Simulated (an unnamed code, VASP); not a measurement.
## Al2O3 (glassy Al2O3) in two plane-wave programs

Aim: how closely do two programs agree when they are given the same cell, functional and k mesh? Of the first pair: The structure shown is the start of the unnamed-code relaxation below; VASP solves that cell, so the two are compared at the walk's first step.

Program: the unnamed code. Level of theory: plane waves, with VASP 6.6.1 beside it; PBE. Results are calculated unless marked as measured.

## Step 1: The structure

The cell holds 180 atoms: 72 Al and 108 O. Its edges and angles: a = 13.059 Å, b = 12.784 Å, c = 12.795 Å, α = 90.2°, β = 88.7°, γ = 90.9°. As first built, before any earlier steps moved the atoms or strained the cell (in the runner's words): 180 atoms (72 Al, 108 O) placed at random at 3.05 g/cm^3, melted at 4500 K for 20 ps at fixed volume with the Morse and Coulomb pair potential with partial charges (Pedone, Malavasi, Menziani, Cormack and Segre, J. Phys. Chem. B 110, 11780 (2006)). Quenched from 4500 K to 300 K at 20 K/ps and fixed volume, held 5 ps. The density is a measured one.

## Step 2: unnamed code: relaxation, PBE

The unnamed code runs on its default PAW (the set named soft_2) files.

The two programs are compared at the cell with which this relaxation starts, whose forces are those of its first step.

input.yaml reads:

```yaml
crystal:
  lattice:
    - [13.058, -0.10413, 0.14482]
    - [-0.10413, 12.78332, -0.02235]
    - [0.14482, -0.02235, 12.79442]
  atoms:
    - { symbol: Al, position: [0.10808, 0.34487, 0.83625] }
    - { symbol: Al, position: [0.62816, 0.66953, 0.24483] }
    - { symbol: Al, position: [0.87015, 0.3545, 0.75955] }
    - { symbol: Al, position: [0.92753, 0.41412, 0.98482] }
    - { symbol: Al, position: [0.46973, 0.65959, 0.40268] }
    - { symbol: Al, position: [0.22882, 0.57151, 0.77439] }
    - { symbol: Al, position: [0.94894, 0.80466, 0.67877] }
    - { symbol: Al, position: [0.31956, 0.53944, 0.00975] }
    - { symbol: Al, position: [0.53453, 0.65987, 0.95936] }
    - { symbol: Al, position: [0.81442, 0.53231, 0.3229] }
    - { symbol: Al, position: [0.23265, 0.12429, 0.81143] }
    - { symbol: Al, position: [0.30699, 0.93556, 0.12037] }
    - { symbol: Al, position: [0.00433, 0.14294, 0.72912] }
    - { symbol: Al, position: [0.14216, 0.92858, 0.95505] }
    - { symbol: Al, position: [0.43291, 0.24761, 0.78895] }
    - { symbol: Al, position: [0.11532, 0.4091, 0.48837] }
    - { symbol: Al, position: [0.44507, 0.0824, 0.53055] }
    - { symbol: Al, position: [0.51397, 0.40947, 0.97212] }
    - { symbol: Al, position: [0.81485, 0.58377, 0.68603] }
    - { symbol: Al, position: [0.92966, 0.05766, 0.48553] }
    - { symbol: Al, position: [0.67742, 0.53929, 0.84904] }
    - { symbol: Al, position: [0.1066, 0.62743, 0.44246] }
    - { symbol: Al, position: [0.67463, 0.18539, 0.77464] }
    - { symbol: Al, position: [0.78945, 0.15796, 0.59559] }
    - { symbol: Al, position: [0.57209, 0.86051, 0.10669] }
    - { symbol: Al, position: [0.59997, 0.3996, 0.69273] }
    - { symbol: Al, position: [0.18187, 0.76353, 0.63583] }
    - { symbol: Al, position: [0.91235, 0.9427, 0.8865] }
    - { symbol: Al, position: [0.89223, 0.74781, 0.36209] }
    - { symbol: Al, position: [0.41257, 0.14891, 0.1873] }
[... 144 atom lines left out ...]
    - { symbol: O, position: [0.20533, 0.88652, 0.39657] }
    - { symbol: O, position: [0.88042, 0.72733, 0.22414] }
    - { symbol: O, position: [0.46765, 0.84359, 0.20182] }
    - { symbol: O, position: [0.0096, 0.09361, 0.147] }
    - { symbol: O, position: [0.00663, 0.92507, 0.99319] }
    - { symbol: O, position: [0.06923, 0.83965, 0.60681] }
kpoints:
  mp_grid: { grid: [1, 1, 1] }
hamiltonian:
  xc: pbe
scf:
  occupations: { method: gaussian, width: 0.025 }
output:
  forces: true
  eigenvalues: true
  stress: true
relax:
  f_tol: 0.05
  max_steps: 70
```

Command:

```bash
> dft run input.yaml --threads 4 --pin off --max-ram 8192MiB --backend cpu --events-out ev --progress --plain --runs-dir out
```

Numbers of over 12 decimals in the logs are rounded to 6 here.

Log:

```text
Warning: output.stress: scf.convergence.dr2_threshold = 1e-7 eV (the SCF's general default) is looser than the 1.08e-8 eV advised for a printed stress (1e-10 eV for each atom of the cell: 180, of which 108 are counted). What an SCF threshold leaves in a stress goes as its square root, and in the free energy as the threshold itself, and one threshold admits the most on a small cell: [figures from the program's tests c [...]
Engine: dft, aarch64-unknown-linux-gnu
Pseudopotentials: kind: paw
Pseudopotential: Al, paw, valence charge 3, recommended cutoff 420 eV (normal), Al.paw
Pseudopotential: O, paw, valence charge 6, recommended cutoff 420 eV (normal), O.paw
Functional definition: PBE
  parameter kappa = 0.804
  parameter beta = 0.066725
  exchange = pbe_x(kappa = kappa, mu = beta*pi^2/3)
  correlation = pbe_c(beta = beta)
Crystal: 180 atoms, lattice volume = 2135.291 Å³
Basis set: ecut = 420 eV, 41751 PW (Γ), exchange–correlation on 180×180×180 points (8 copies of the dense FFT grid, shifted against one another)
Bands: 612, of which v1, the nominal top of the filled ones, is band 432 counted from 1 (431 counted from 0)
Symmetry: 1 space group operations
Space group: P1 (ITA 1), of the structure as read, at distance tolerance 1.3e-4 Å
k-points: 1
Non-local potential: Al, projectors of the file, l = 0: 2, l = 1: 2, l = 2: 1
Non-local potential: O, projectors of the file, l = 0: 2, l = 1: 2, l = 2: 1
PAW form: soft (Blöchl's): semilocal exchange-correlation on the pseudo side does not see the compensation charge
PAW one-centre angular grid: Al, 110 points (default); XC on 64 Gauss nodes
PAW one-centre angular grid: O, 110 points (default); XC on 64 Gauss nodes
Initial density: superposition of atomic densities (neutral atoms: chi_scale 0, normalization atom), corrected by the library's trained network
Initial wavefunctions: pseudopotential atomic-orbital guess
Functional: x = pbe(κ = 0.804, μ = 0.219515), c = pbe(β = 0.066725)
SCF iter   1: F=—  HF=-100225.281734 eV  |F-HF|=—  |Δ(HF+E_count)|=         —  Δρ=2.26e-3  dr2=1.58e-1  ethr=1.77e-3  ⟨swp⟩=6.0  Hψ=2686  notcnv=0  defer=73
preconditioner: auto → Resta (q_TF=auto, 2.346 Å⁻¹)  ε∞=3.5  [insulator: Δε(μ)=3.073 eV  Ē_g=14.957 eV  σ=0.025 eV  W_gap=1.00  n_scr=462 (ndim 8)  ℏωp=23.6 eV  f_vac=0.041  D(μ)=0.00/eV (n_scr^D=0)  ε∞_Penn≈3.5]
SCF iter   2: F=—  HF=-100225.282792 eV  |F-HF|=—  |Δ(HF+E_count)|=   1.06e-3  Δρ=1.27e-3  dr2=3.78e-2  ethr=1.83e-5  ⟨swp⟩=2.0  Hψ=1143  notcnv=0  defer=173
SCF iter   3: F=—  HF=-100225.287048 eV  |F-HF|=—  |Δ(HF+E_count)|=   4.26e-3  Δρ=5.60e-4  dr2=1.06e-2  ethr=4.37e-6  ⟨swp⟩=2.0  Hψ=781  notcnv=0  defer=173
SCF iter   4: F=—  HF=-100225.287093 eV  |F-HF|=—  |Δ(HF+E_count)|=   4.51e-5  Δρ=1.64e-4  dr2=6.10e-4  ethr=1.23e-6  ⟨swp⟩=2.0  Hψ=778  notcnv=0  defer=173
SCF iter   5: F=—  HF=-100225.287293 eV  |F-HF|=—  |Δ(HF+E_count)|=   2.00e-4  Δρ=1.17e-4  dr2=2.32e-4  ethr=7.06e-8  ⟨swp⟩=2.0  Hψ=955  notcnv=0  defer=173
SCF iter   6: F=-100225.287281 eV  HF=-100225.287275 eV  |F-HF|=6.54e-6  |Δ(HF+E_count)|=   1.84e-5  Δρ=2.58e-5  dr2=1.50e-5  ethr=7.23e-9  ⟨swp⟩=12.0  Hψ=3757  notcnv=0
SCF 1 converged in 6 iterations: F = -100225.287281 eV  dr2 = 1.50e-5
  greatest PAW one-centre occupation: 0.862 electrons in one spin orbital (limit 2), on the O atom at site 170 (counted from 0), in its partial waves of l = 0
relax step   1: F+E_penalty+E_count = -100225.28728144 eV  Δ(F+E_penalty+E_count) = +0.000e0 eV  max|allowed force component| = 6.062e-1 eV/Å  Δτ_max = 0.0000 Å  (6 SCF iters, dr2 threshold 6.25e-5 eV, accepted)
Initial density: handed on by an earlier stage of this run
Initial wavefunctions: those handed on with the density
iter 1 solved again at ethr=3.26e-5 eV; its pass at ethr=3.10e-3 eV (dr2=2.82e-1 eV) is discarded
SCF iter   1: F=—  HF=-100225.977197 eV  |F-HF|=—  |Δ(HF+E_count)|=         —  Δρ=4.02e-3  dr2=2.86e-1  ethr=3.26e-5  ⟨swp⟩=1.0  Hψ=1887  notcnv=0  defer=173
[...]
- { symbol: O, position: [0.449306, 0.534281, 0.972221] }
    - { symbol: O, position: [0.184672, 0.995733, 0.075127] }
    - { symbol: O, position: [0.654849, 0.859716, 0.759797] }
    - { symbol: O, position: [0.785711, 0.247265, 0.478038] }
    - { symbol: O, position: [0.901738, 0.282159, 0.053754] }
    - { symbol: O, position: [0.848691, 0.883336, 0.642589] }
    - { symbol: O, position: [0.304823, 0.180154, 0.088822] }
    - { symbol: O, position: [0.913766, 0.472907, 0.705119] }
    - { symbol: O, position: [0.428738, 0.307389, 0.925434] }
    - { symbol: O, position: [0.996674, 0.279556, 0.777329] }
    - { symbol: O, position: [0.194445, 0.799271, 0.933773] }
    - { symbol: O, position: [0.267594, 0.805305, 0.155435] }
    - { symbol: O, position: [0.991203, 0.386489, 0.432006] }
    - { symbol: O, position: [0.808923, 0.634506, 0.417269] }
    - { symbol: O, position: [0.871078, 0.512960, 0.067902] }
    - { symbol: O, position: [0.380980, 0.00317612, 0.414110] }
    - { symbol: O, position: [0.119472, 0.462942, 0.181918] }
    - { symbol: O, position: [0.780851, 0.938376, 0.921096] }
    - { symbol: O, position: [0.363512, 0.698766, 0.320616] }
    - { symbol: O, position: [0.679102, 0.780006, 0.177396] }
    - { symbol: O, position: [0.607524, 0.698867, 0.387668] }
    - { symbol: O, position: [0.073998, 0.673829, 0.097610] }
    - { symbol: O, position: [0.205117, 0.252791, 0.885694] }
    - { symbol: O, position: [0.496963, 0.483545, 0.693384] }
[...]
- { symbol: O, position: [0.940759, 0.538401, 0.261331] }
    - { symbol: O, position: [0.493204, 0.738950, 0.666069] }
    - { symbol: O, position: [0.205753, 0.887075, 0.400226] }
    - { symbol: O, position: [0.883323, 0.724451, 0.227752] }
    - { symbol: O, position: [0.469738, 0.850604, 0.196754] }
    - { symbol: O, position: [0.00858817, 0.093190, 0.146770] }
    - { symbol: O, position: [0.00654854, 0.931445, 0.988015] }
    - { symbol: O, position: [0.065589, 0.830221, 0.606413] }
```

It took 11 min on 4 threads of Arm Neoverse N1, shared host; peak memory 3.3 GiB.

## Step 3: VASP: single point, PBE, start cell, pair 1

The same cell, functional, mesh and smearing now go to VASP, with its own data sets.

Lines of VASP's logs that name or quote its potential files are left out.

INCAR reads:

```
SYSTEM = Al2O3
PREC = Accurate
ENCUT = 520
EDIFF = 1E-06
NELM = 120
ISMEAR = 0
SIGMA = 0.025
LREAL = Auto
ALGO = Normal
GGA = PE
NBANDS = 558
LORBIT = 11
LWAVE = .FALSE.
LCHARG = .FALSE.
ISIF = 2
LASPH = .TRUE.
GGA_COMPAT = .FALSE.
EFERMI = MIDGAP
```

POSCAR reads:

```
Al2O3
1.0
   13.0580000000     -0.1041300000      0.1448200000
   -0.1041300000     12.7833200000     -0.0223500000
    0.1448200000     -0.0223500000     12.7944200000
Al O
72 108
Direct
    0.1080797229      0.3448669491      0.8362517153
    0.6281636701      0.6695273759      0.2448327688
    0.8701497905      0.3544998209      0.7595504898
    0.9275310208      0.4141173486      0.9848223273
    0.4697325136      0.6595871082      0.4026767223
    0.2288225535      0.5715131004      0.7743872122
    0.9489423759      0.8046566824      0.6787692011
    0.3195634253      0.5394368683      0.0097524732
    0.5345288498      0.6598678712      0.9593586563
    0.8144177467      0.5323125914      0.3229027348
    0.2326490351      0.1242917506      0.8114307399
    0.3069909619      0.9355595585      0.1203689831
    0.0043263260      0.1429398883      0.7291200514
    0.1421567850      0.9285810006      0.9550465468
    0.4329092023      0.2476126575      0.7889486379
    0.1153218883      0.4090974483      0.4883724633
    0.4450716525      0.0823966791      0.5305505282
    0.5139726834      0.4094669357      0.9721205074
    0.8148519677      0.5837672278      0.6860287794
    0.9296591868      0.0576577112      0.4855284887
    0.6774236929      0.5392899597      0.8490379893
    0.1065980400      0.6274261284      0.4424573717
    0.6746302104      0.1853870827      0.7746379636
    0.7894467013      0.1579571251      0.5955879728
    0.5720901666      0.8605085651      0.1066935640
    0.5999685963      0.3996033256      0.6927272735
    0.1818674305      0.7635300333      0.6358339694
    0.9123510786      0.9426984832      0.8864991635
    0.8922294361      0.7478104678      0.3620876051
    0.4125732311      0.1489086856      0.1872987798
[... 144 atom lines left out ...]
    0.2053286811      0.8865180725      0.3965695967
    0.8804163529      0.7273296222      0.2241409865
    0.4676532497      0.8435920667      0.2018167872
    0.0096001786      0.0936130172      0.1470017362
    0.0066314646      0.9250717634      0.9931919528
    0.0692337768      0.8396466210      0.6068066912
```

KPOINTS reads:

```
Automatic mesh
0
Gamma
1 1 1
0 0 0
```

PAW data sets: Al and O (PBE family, release 64).

Command:

```bash
> export OMP_NUM_THREADS=3
> mpirun -np 1 vasp_gam
```

Log:

```text
[banner, memory and clock lines left out]
running    1 mpi-ranks, on    1 nodes
[...]
Offloading initialized ...    1 GPUs detected
[...]
LDA part: xc-table for (Slater+PW92), standard interpolation
 POSCAR, INCAR and KPOINTS ok, starting setup
[...]
entering main loop
       N       E                     dE             d eps       ncg     rms          rms(c)
DAV:   1     0.727245257213E+04    0.72725E+04   -0.49799E+05  1132   0.151E+03
DAV:   2    -0.814272482445E+03   -0.80867E+04   -0.77887E+04  1378   0.355E+02
DAV:   3    -0.149183038611E+04   -0.67756E+03   -0.67214E+03  1320   0.108E+02
DAV:   4    -0.150500249094E+04   -0.13172E+02   -0.13108E+02  1320   0.165E+01
[...]
DAV:  17    -0.131892640089E+04    0.64869E-05   -0.10490E-04  1312   0.183E-02    0.129E-02
DAV:  18    -0.131892640013E+04    0.76567E-06   -0.17163E-05  1304   0.755E-03    0.818E-03
DAV:  19    -0.131892639968E+04    0.44873E-06   -0.86905E-06  1312   0.604E-03
   1 F= -.13189264E+04 E0= -.13189264E+04  d E =0.000000E+00
```

OUTCAR, selected parts (step 3):

```text
  FREE ENERGIE OF THE ION-ELECTRON SYSTEM (eV)
  ---------------------------------------------------
  free  energy   TOTEN  =     -1318.9263996790 eV

  energy  without entropy=    -1318.9263996790  energy(sigma->0) =    -1318.92639968

[... 1 further part left out ...]
```

The run ends at a pressure of -9.21 GPa, with forces up to 0.65 eV/Å.

## Step 4: Comparison

Known differences besides the potentials themselves: the cutoff is 420 eV in the unnamed code and 520 eV in VASP (PREC = Accurate, projectors in real space). Total energies have different zeros and are not compared.

Forces on 10 of the 180 atoms, those with the largest forces and the largest differences (eV/Å; atoms numbered as in POSCAR):

```tsv
atom	unnamed code x, y, z	VASP x, y, z
Al36	0.050, -0.216, 0.260	0.052, -0.209, 0.232
Al51	-0.225, -0.031, 0.020	-0.200, -0.024, 0.000
Al70	0.283, -0.247, 0.069	0.259, -0.228, 0.068
O108	0.036, 0.606, 0.256	0.032, 0.595, 0.249
O120	0.155, -0.454, 0.081	0.156, -0.456, 0.081
O139	0.503, -0.118, 0.068	0.502, -0.125, 0.055
O142	-0.279, -0.294, -0.448	-0.286, -0.297, -0.441
O148	-0.135, -0.378, -0.316	-0.147, -0.372, -0.315
O161	0.134, 0.062, 0.534	0.130, 0.064, 0.529
O166	0.096, -0.095, -0.496	0.096, -0.093, -0.494
```

The forces differ by 7.6 meV/Å r.m.s., which is 4.7 % of the r.m.s. force of 0.163 eV/Å (both taken over all components).

## Step 5: unnamed code: relaxation, PBE

This run makes the geometry at which the two programs are then compared.

The structure compared here is the end of the unnamed-code relaxation.

This is the run of step 2 again, met here at its other cell.

## Step 6: VASP: single point, PBE, relaxed atoms in a fixed cell, pair 2

The same cell, functional, mesh and smearing now go to VASP, with its own data sets.

INCAR: that of step 3 with these lines changed.

```diff
@@ -2,3 +2,3 @@
 PREC = Accurate
-ENCUT = 520
+ENCUT = 600
 EDIFF = 1E-06
```

POSCAR reads:

```
Al2O3
1.0
   13.0580000000     -0.1041300000      0.1448200000
   -0.1041300000     12.7833200000     -0.0223500000
    0.1448200000     -0.0223500000     12.7944200000
Al O
72 108
Direct
    0.1053700000      0.3475800000      0.8367400000
    0.6258100000      0.6658900000      0.2479300000
    0.8735400000      0.3517800000      0.7631000000
    0.9241100000      0.4080100000      0.9913200000
    0.4694600000      0.6611200000      0.4098100000
    0.2288400000      0.5707900000      0.7732400000
    0.9446100000      0.8015500000      0.6800600000
    0.3200400000      0.5490800000      0.0106300000
    0.5327500000      0.6634400000      0.9678100000
    0.8151600000      0.5302700000      0.3229600000
    0.2339600000      0.1303600000      0.8093800000
    0.3024200000      0.9367000000      0.1164200000
    0.0066200000      0.1431400000      0.7261000000
    0.1422900000      0.9345500000      0.9530700000
    0.4347100000      0.2484100000      0.7920800000
    0.1155000000      0.4086900000      0.4849200000
    0.4408700000      0.0738100000      0.5231700000
    0.5078400000      0.4119100000      0.9811300000
    0.8152500000      0.5829200000      0.6984300000
    0.9329100000      0.0591500000      0.4845300000
    0.6832000000      0.5505500000      0.8666300000
    0.1081700000      0.6274500000      0.4334200000
    0.6811600000      0.1866900000      0.7749500000
    0.7930200000      0.1576200000      0.5932800000
    0.5810300000      0.8569900000      0.1120200000
    0.5947500000      0.4118200000      0.7414100000
    0.1788200000      0.7567700000      0.6321700000
    0.9113900000      0.9453600000      0.8816700000
    0.8897800000      0.7426800000      0.3648600000
    0.4097700000      0.1525500000      0.1853200000
[... 144 atom lines left out ...]
    0.2057500000      0.8870800000      0.4002300000
    0.8833200000      0.7244500000      0.2277500000
    0.4697400000      0.8506000000      0.1967500000
    0.0085900000      0.0931900000      0.1467700000
    0.0065500000      0.9314400000      0.9880200000
    0.0655900000      0.8302200000      0.6064100000
```

KPOINTS is that of step 3.

Log:

```text
[... set-up lines as in an earlier step ...]
 entering main loop
       N       E                     dE             d eps       ncg     rms          rms(c)
DAV:   1     0.786233142598E+04    0.78623E+04   -0.53941E+05  1132   0.170E+03
DAV:   2    -0.765975807729E+03   -0.86283E+04   -0.82990E+04  1386   0.373E+02
DAV:   3    -0.149749362075E+04   -0.73152E+03   -0.72587E+03  1312   0.113E+02
DAV:   4    -0.151200279901E+04   -0.14509E+02   -0.14442E+02  1320   0.175E+01
[...]
DAV:  17    -0.132076971427E+04    0.54346E-05   -0.11816E-04  1304   0.192E-02    0.119E-02
DAV:  18    -0.132076971405E+04    0.21880E-06   -0.14288E-05  1304   0.656E-03    0.843E-03
DAV:  19    -0.132076971341E+04    0.63851E-06   -0.74255E-06  1264   0.596E-03
   1 F= -.13207697E+04 E0= -.13207697E+04  d E =0.000000E+00
```

From OUTCAR (step 6):

```text
  FREE ENERGIE OF THE ION-ELECTRON SYSTEM (eV)
  ---------------------------------------------------
  free  energy   TOTEN  =     -1320.7697134089 eV

  energy  without entropy=    -1320.7697134089  energy(sigma->0) =    -1320.76971341

[... 1 part as in an earlier step ...]
```

The run ends at a pressure of -5.77 GPa, with forces up to 0.041 eV/Å.

## Step 7: Side by side

What differs besides the data sets and the points named for the pairs above, as far as they apply: the cutoff is 420 eV in the unnamed code and 600 eV in VASP (PREC = Accurate, projectors in real space). Total energies have different zeros and are not compared.

Both answers:

```tsv
quantity	unnamed code	VASP	difference
pressure (GPa)	-5.43	-5.77	+0.34
gap on the k mesh (eV)	2.982	2.969	+0.013
```

The largest component of a force difference here is 29 meV/Å. A gap on the mesh is an upper bound, since the band edges may lie between its points.

## Step 8: Summary of results

| Property | Result |
| --- | --- |
| r.m.s. force difference (single point, PBE, start cell, pair 1) | 7.6 meV/Å |
| difference in gap on the k mesh (single point, PBE, relaxed atoms in a fixed cell, pair 2) | 0.013 eV |
| r.m.s. force difference (single point, PBE, relaxed atoms in a fixed cell, pair 2) | 8.4 meV/Å |

The r.m.s. force difference is 8.4 meV/Å (single point, PBE, relaxed atoms in a fixed cell, pair 2), within the 12 meV/Å picked in this series as the mark of a large difference. How closely two codes agree says nothing of how well the functional describes the real material.

[Lines on the potential files, build, host, timing and source positions are cut from VASP's logs without a mark.]

[Logs are printed without paths, hosts, clocks, repeated set-up lines and the standing remarks that a program may print on its own settings, such as how far it seeks lower states.]

[Hosts, paths, dates, database ids (printed as entryN), source tags and the programs' standing remarks are cut or masked in the printed files.]

[VASP runs that did not converge can be left out without a line of their own.]
